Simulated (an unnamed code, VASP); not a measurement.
# Cross-check of GdZn between VASP and the unnamed code, part 3 of 3

Aim: how closely do two programs agree when they are given the same cell, functional and k mesh? The cell is taken from a series of VASP runs on this material, whose earlier steps may have relaxed, scaled or displaced it; both programs get it as it stands.

VASP 6.6.1 and the unnamed code.

So far: Set-up; the unnamed code: relaxation of cell and atoms, PBEsol with D3(BJ); VASP: relaxation of cell and atoms, PBEsol with D3(BJ); Differences.

**5. VASP: relaxation of cell and atoms, PBEsol, DFT+U**

Level of this step: PBEsol, DFT+U (Gd f 6 eV), spin-polarised from a ferromagnetic start (one magnetic atom a cell); plane waves and PAW (Gd, Zn) (VASP).

The relaxed volume is the usual yardstick between codes: its relative difference is about their pressure difference at one cell divided by the bulk modulus. The cell compared in this pair holds 44.64 Å³, against 41.79 Å³ for the pair before.

The input, INCAR:

```
SYSTEM = GdZn
PREC = Accurate
ENCUT = 450
EDIFF = 1E-06
NELM = 150
ISMEAR = 1
SIGMA = 0.15
LREAL = .FALSE.
ALGO = Normal
GGA = PS
NBANDS = 27
ISPIN = 2
MAGMOM = 7 0
LDAU = .TRUE.
LDAUTYPE = 2
LDAUL = 3 -1
LDAUU = 6 0
LDAUJ = 0 0
LDAUPRINT = 1
LASPH = .TRUE.
LMAXMIX = 6
AMIX = 0.2
BMIX = 1E-04
AMIX_MAG = 0.8
BMIX_MAG = 1E-04
LORBIT = 11
LWAVE = .FALSE.
LCHARG = .FALSE.
KPAR = 4
IBRION = 2
NSW = 50
ISIF = 3
EDIFFG = -0.006
```

The input, POSCAR:

```
GdZn
1.0
    3.5472631347      0.0000000000      0.0000000000
    0.0000000000      3.5472631347      0.0000000000
    0.0000000000      0.0000000000      3.5472631347
Gd Zn
1 1
Direct
    0.0000000000      0.0000000000      0.0000000000
    0.5000000000      0.5000000000      0.5000000000
```

The input, KPOINTS:

```
Automatic mesh
0
Gamma
12 12 12
0 0 0
```

The projector-augmented-wave data sets are Gd and Zn (PBE family, release 64).

On the command line:

```sh
> mpirun -np 4 vasp_std
```

Numbers of over 12 decimals in the logs are rounded to 6 here.

The log of the run:

```text
[banner, memory and clock lines left out]
running    4 mpi-ranks, on    1 nodes
[...]
[... a notice as in an earlier step ...]

 LDA part: xc-table for (Slater+PW92), standard interpolation
 POSCAR, INCAR and KPOINTS ok, starting setup
[...]
entering main loop
       N       E                     dE             d eps       ncg     rms          rms(c)
DAV:   1     0.172494061499E+03    0.17249E+03   -0.10298E+04 12266   0.495E+03
DAV:   2     0.164269451196E+02   -0.15607E+03   -0.13481E+03 11653   0.389E+02
DAV:   3    -0.565236547361E+01   -0.22079E+02   -0.21571E+02 12788   0.120E+02
DAV:   4    -0.840044101846E+01   -0.27481E+01   -0.27303E+01 17758   0.293E+01
[...]
DAV:  15    -0.139607664784E+02    0.17897E-04   -0.40160E-05 14199   0.100E-01    0.965E-02
DAV:  16    -0.139607650604E+02    0.14180E-05   -0.88525E-06 12632   0.284E-02    0.509E-02
DAV:  17    -0.139607651231E+02   -0.62704E-07   -0.29010E-06 10485   0.208E-02
   1 F= -.13960765E+02 E0= -.13960991E+02  d E =-.139608E+02  mag=     7.6571
[...]
DAV:   7    -0.139607871565E+02   -0.12225E-05   -0.17378E-05 13924   0.323E-02    0.244E-02
DAV:   8    -0.139607874186E+02   -0.26211E-06   -0.55133E-06 12229   0.328E-02
   2 F= -.13960787E+02 E0= -.13961019E+02  d E =-.222955E-04  mag=     7.6564
 trial-energy change:   -0.000022  1 .order   -0.000028   -0.000089    0.000034
 step:   0.6678(harm=  0.7259)  dis= 0.00000  next Energy=   -13.960793 (dE=-0.281E-04)
[...]
N       E                     dE             d eps       ncg     rms          rms(c)
DAV:   1    -0.139611563087E+02   -0.36915E-03   -0.35378E-03 13160   0.926E-01    0.107E+00
DAV:   2    -0.139609203744E+02    0.23593E-03   -0.50733E-04 13700   0.362E-01    0.417E-01
DAV:   3    -0.139608242794E+02    0.96095E-04   -0.14143E-04 13195   0.259E-01    0.248E-01
DAV:   4    -0.139608064298E+02    0.17850E-04   -0.55474E-05 16477   0.118E-01    0.126E-01
DAV:   5    -0.139608035120E+02    0.29178E-05   -0.26450E-06 11166   0.103E-02    0.883E-02
DAV:   6    -0.139607932694E+02    0.10243E-04   -0.21284E-05 16204   0.510E-02    0.795E-02
DAV:   7    -0.139607932470E+02    0.22435E-07   -0.16308E-06 10966   0.152E-02
   3 F= -.13960793E+02 E0= -.13961023E+02  d E =-.281239E-04  mag=     7.6567
[...]
reached required accuracy - stopping structural energy minimisation
```

OUTCAR, selected parts (step 5):

```text
  Total        0.0066468      0.0066468      0.0066468      0.0000000     -0.0000000     -0.0000000
  in kB        0.2389910      0.2389910      0.2389910      0.0000000     -0.0000000     -0.0000000
  external PRESSURE =       0.2389910 kB  Pullay stress =       0.0000000 kB

 POSITION                                       TOTAL-FORCE (eV/Angst)
 -----------------------------------------------------------------------------------
      0.00000      0.00000      0.00000         0.000000     -0.000000      0.000000
      1.77263      1.77263      1.77263        -0.000000      0.000000     -0.000000
 -----------------------------------------------------------------------------------
    total drift:                               -0.000000      0.000000      0.000000

  FREE ENERGIE OF THE ION-ELECTRON SYSTEM (eV)
  ---------------------------------------------------
  free  energy   TOTEN  =       -13.9607932470 eV

  energy  without entropy=      -13.9614826860  energy(sigma->0) =      -13.96102306

 magnetization (x)
# of ion       s       p       d       f       tot
--------------------------------------------------
    1        0.001  -0.057   0.220   6.910   7.074
    2       -0.024   0.033   0.012   0.000   0.021
--------------------------------------------------
tot         -0.023  -0.024   0.232   6.910   7.094

[... 2 parts as in an earlier step ...]

[... 2 further parts left out ...]
[key lines of the parts left out:]
E-fermi :   3.0878
```

**6. The unnamed code: relaxation of cell and atoms, PBEsol, DFT+U**

The same cell, functional, mesh and smearing now go to the unnamed code, which takes its cutoff from its data sets.

The cell is taken from a series of VASP runs on this material, whose earlier steps may have relaxed, scaled or displaced it; both programs get it as it stands.

The input, input.yaml:

```yaml
crystal:
  lattice:
    - [3.5472631347, 0.0, 0.0]
    - [0.0, 3.5472631347, 0.0]
    - [0.0, 0.0, 3.5472631347]
  atoms:
    - { symbol: Gd, position: [0.0, 0.0, 0.0], spin: 7.0 }
    - { symbol: Zn, position: [0.5, 0.5, 0.5] }
hamiltonian:
  xc: pbesol
  pseudopotentials: { kind: paw }
  hubbard: { sites: [{ species: Gd, l: f, u_eff: 6.0 }] }
magnetization:
  spin_polarized: true
kpoints:
  mp_grid: { grid: [12, 12, 12] }
scf:
  occupations: { method: methfessel_paxton, width: 0.15 }
relax:
  f_tol: 0.01
  max_steps: 60
  cell: { stress_tol: 0.05 }
output:
  forces: true
  stress: true
```

On the command line:

```sh
> dft run input.yaml --threads 4 --pin off --max-ram 9216MiB --backend cpu --events-out ev --progress --plain --runs-dir out
```

The log of the run:

```text
Gd: projections on atomic orbitals take those of the free atom [Kr 4d10] 4f7 5s2 5p6 5d1 6s2, of charge +0.00 (hamiltonian.pseudopotentials.projection_atoms); the dataset's partial waves leave at most 2.5e-4 of an orbital's norm unspanned inside its sphere
[...]
0.000000      -0.000823       0.000000
       -0.000000       0.000000      -0.000823
  P = ⅓ Tr σ = -0.0008 GPa (-0.008 kbar)
--- Relaxed structure (3 steps of the walk, 3 accepted, 1 SCFs on fresh bases) ---
[...]
cell:  # Å, volume = 44.5344 Å³
    - [3.544584, 0, 0]
    - [0, 3.544584, 0]
    - [0, 0, 3.544584]
  atoms:
    - { symbol: Gd, position: [0, 0, 0] }
    - { symbol: Zn, position: [0.5, 0.5, 0.5] }
[key lines of the parts left out:]
SCF converged after 6 iterations
Magnetization: 7.6699 μB (18.8349 up, 11.1651 down)
Free energy (F): -12509.429136 eV
Fermi energy:    12.684917 eV
```

Wall time 12 s (4 threads of Arm Neoverse V2, shared host); peak memory 0.54 GiB.

**7. Comparison**

What differs besides the data sets and the points named for the pairs above, as far as they apply: U acts on the PAW sphere in VASP and on atomic orbitals in the unnamed code, so only states and trends compare. Total energies have different zeros and are not compared.

The two programs side by side:

| quantity | unnamed code | VASP | difference |
| --- | --- | --- | --- |
| volume (Å³) | 44.53 | 44.56 | -0.06 % |
| edge a after relaxation, in the typed setting (Å) | 3.545 | 3.545 | -0.02 % |
| total moment (μB) | 7.67 | 7.66 | +0.01 |
| moment on Gd1 (μB) | 7.27 | 7.07 | +0.20 |

VASP's last cycles still show a density residual of 8e-03, so its state may not be settled. The walks stopped with 0.00 GPa left in the unnamed code and 0.02 GPa in VASP; each walk ends within a tolerance, so the volume difference is uncertain by about these residues over the bulk modulus, most in soft cells.

**8. Results**

- difference in volume (relaxation of cell and atoms, PBEsol with D3(BJ)): 0.21 %
- difference in volume (relaxation of cell and atoms, PBEsol, DFT+U): -0.057 %

What this shows: The difference in volume is 0.21 % (relaxation of cell and atoms, PBEsol with D3(BJ)), within the 1.2 % picked in this series as the mark of a large difference, as far as the stopping tolerances let one tell. How closely two codes agree says nothing of how well the functional describes the real material.

[Lines on the potential files, build, host, timing and source positions are cut from VASP's logs without a mark.]

[Logs are printed without paths, hosts, clocks, repeated set-up lines and the standing remarks that a program may print on its own settings, such as how far it seeks lower states.]

[Hosts, paths, dates, database ids (printed as entryN), source tags and the programs' standing remarks are cut or masked in the printed files.]
